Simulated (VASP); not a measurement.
Set up this calculation in VASP 6.6.1, as the native input.

```
Task                   : single point
Functional             : PBE
Potentials or basis    : VASP PAW PBE potentials, release 64 (Y_sv, S)
Cutoff                 : 520 eV
k mesh                 : 7 × 7 × 1
Occupations            : fermi-dirac, width 0.05 eV
Spin                   : no spin polarisation
Dipole correction      : yes
Further INCAR settings : ALGO = Normal; EDIFF = 1e-07; NBANDS = 54
```

The structure of YS lies in POSCAR:

```
YS
1.0
    3.8801070404      0.0000000000      0.0000000000
    0.0000000000      3.8801070404      0.0000000000
    0.0000000000      0.0000000000     25.9746000000
Y S
5 5
Direct
    0.0000000000      0.0000000000      0.2887436188
    0.5000000000      0.5000000000      0.3943718094
    0.0000000000      0.0000000000      0.5000000000
    0.5000000000      0.5000000000      0.6056281906
    0.0000000000      0.0000000000      0.7112563812
    0.5000000000      0.5000000000      0.2887436188
    0.0000000000      0.0000000000      0.3943718094
    0.5000000000      0.5000000000      0.5000000000
    0.0000000000      0.0000000000      0.6056281906
    0.5000000000      0.5000000000      0.7112563812
```

The cell isn't the ideal one: the (1 0 0) slab of YS, cut from the database cell, not relaxed.

One way to write it, as run:

INCAR

```
SYSTEM = YS
PREC = Accurate
ENCUT = 520
EDIFF = 1E-7
ISMEAR = -1
SIGMA = 0.05
LREAL = .FALSE.
LASPH = .TRUE.
NELM = 100
ALGO = Normal
ISIF = 2
LWAVE = .FALSE.
LCHARG = .TRUE.
LDIPOL = .TRUE.
IDIPOL = 3
DIPOL = 0.5 0.5 0.500
GGA = PE
LELF = .TRUE.
LVHAR = .TRUE.
LVACPOTAV = .TRUE.
NBANDS = 54
```

KPOINTS

```
regular mesh
0
G
  7 7 1
  0 0 0
```

Potentials or basis: VASP PAW PBE potentials, release 64 (Y_sv, S).

Command:

```sh
$ cat potpaw_PBE.64/Y_sv/POTCAR potpaw_PBE.64/S/POTCAR > POTCAR
$ mpirun -np 1 vasp_std > vasp.out
```

It gave:

```
Largest force                   : 1.041 eV/Å
Band gap on the k mesh          : none (metal or under the smearing width)
Work function of the upper face : 2.21 eV
Work function of the lower face : 2.21 eV
```

Run time: 13 min on 1 thread of Intel(R) Xeon(R) Platinum 8259CL CPU @ 2.50GHz (Skylake/Cascade Lake) (shared host), peak memory 0.52 GiB.
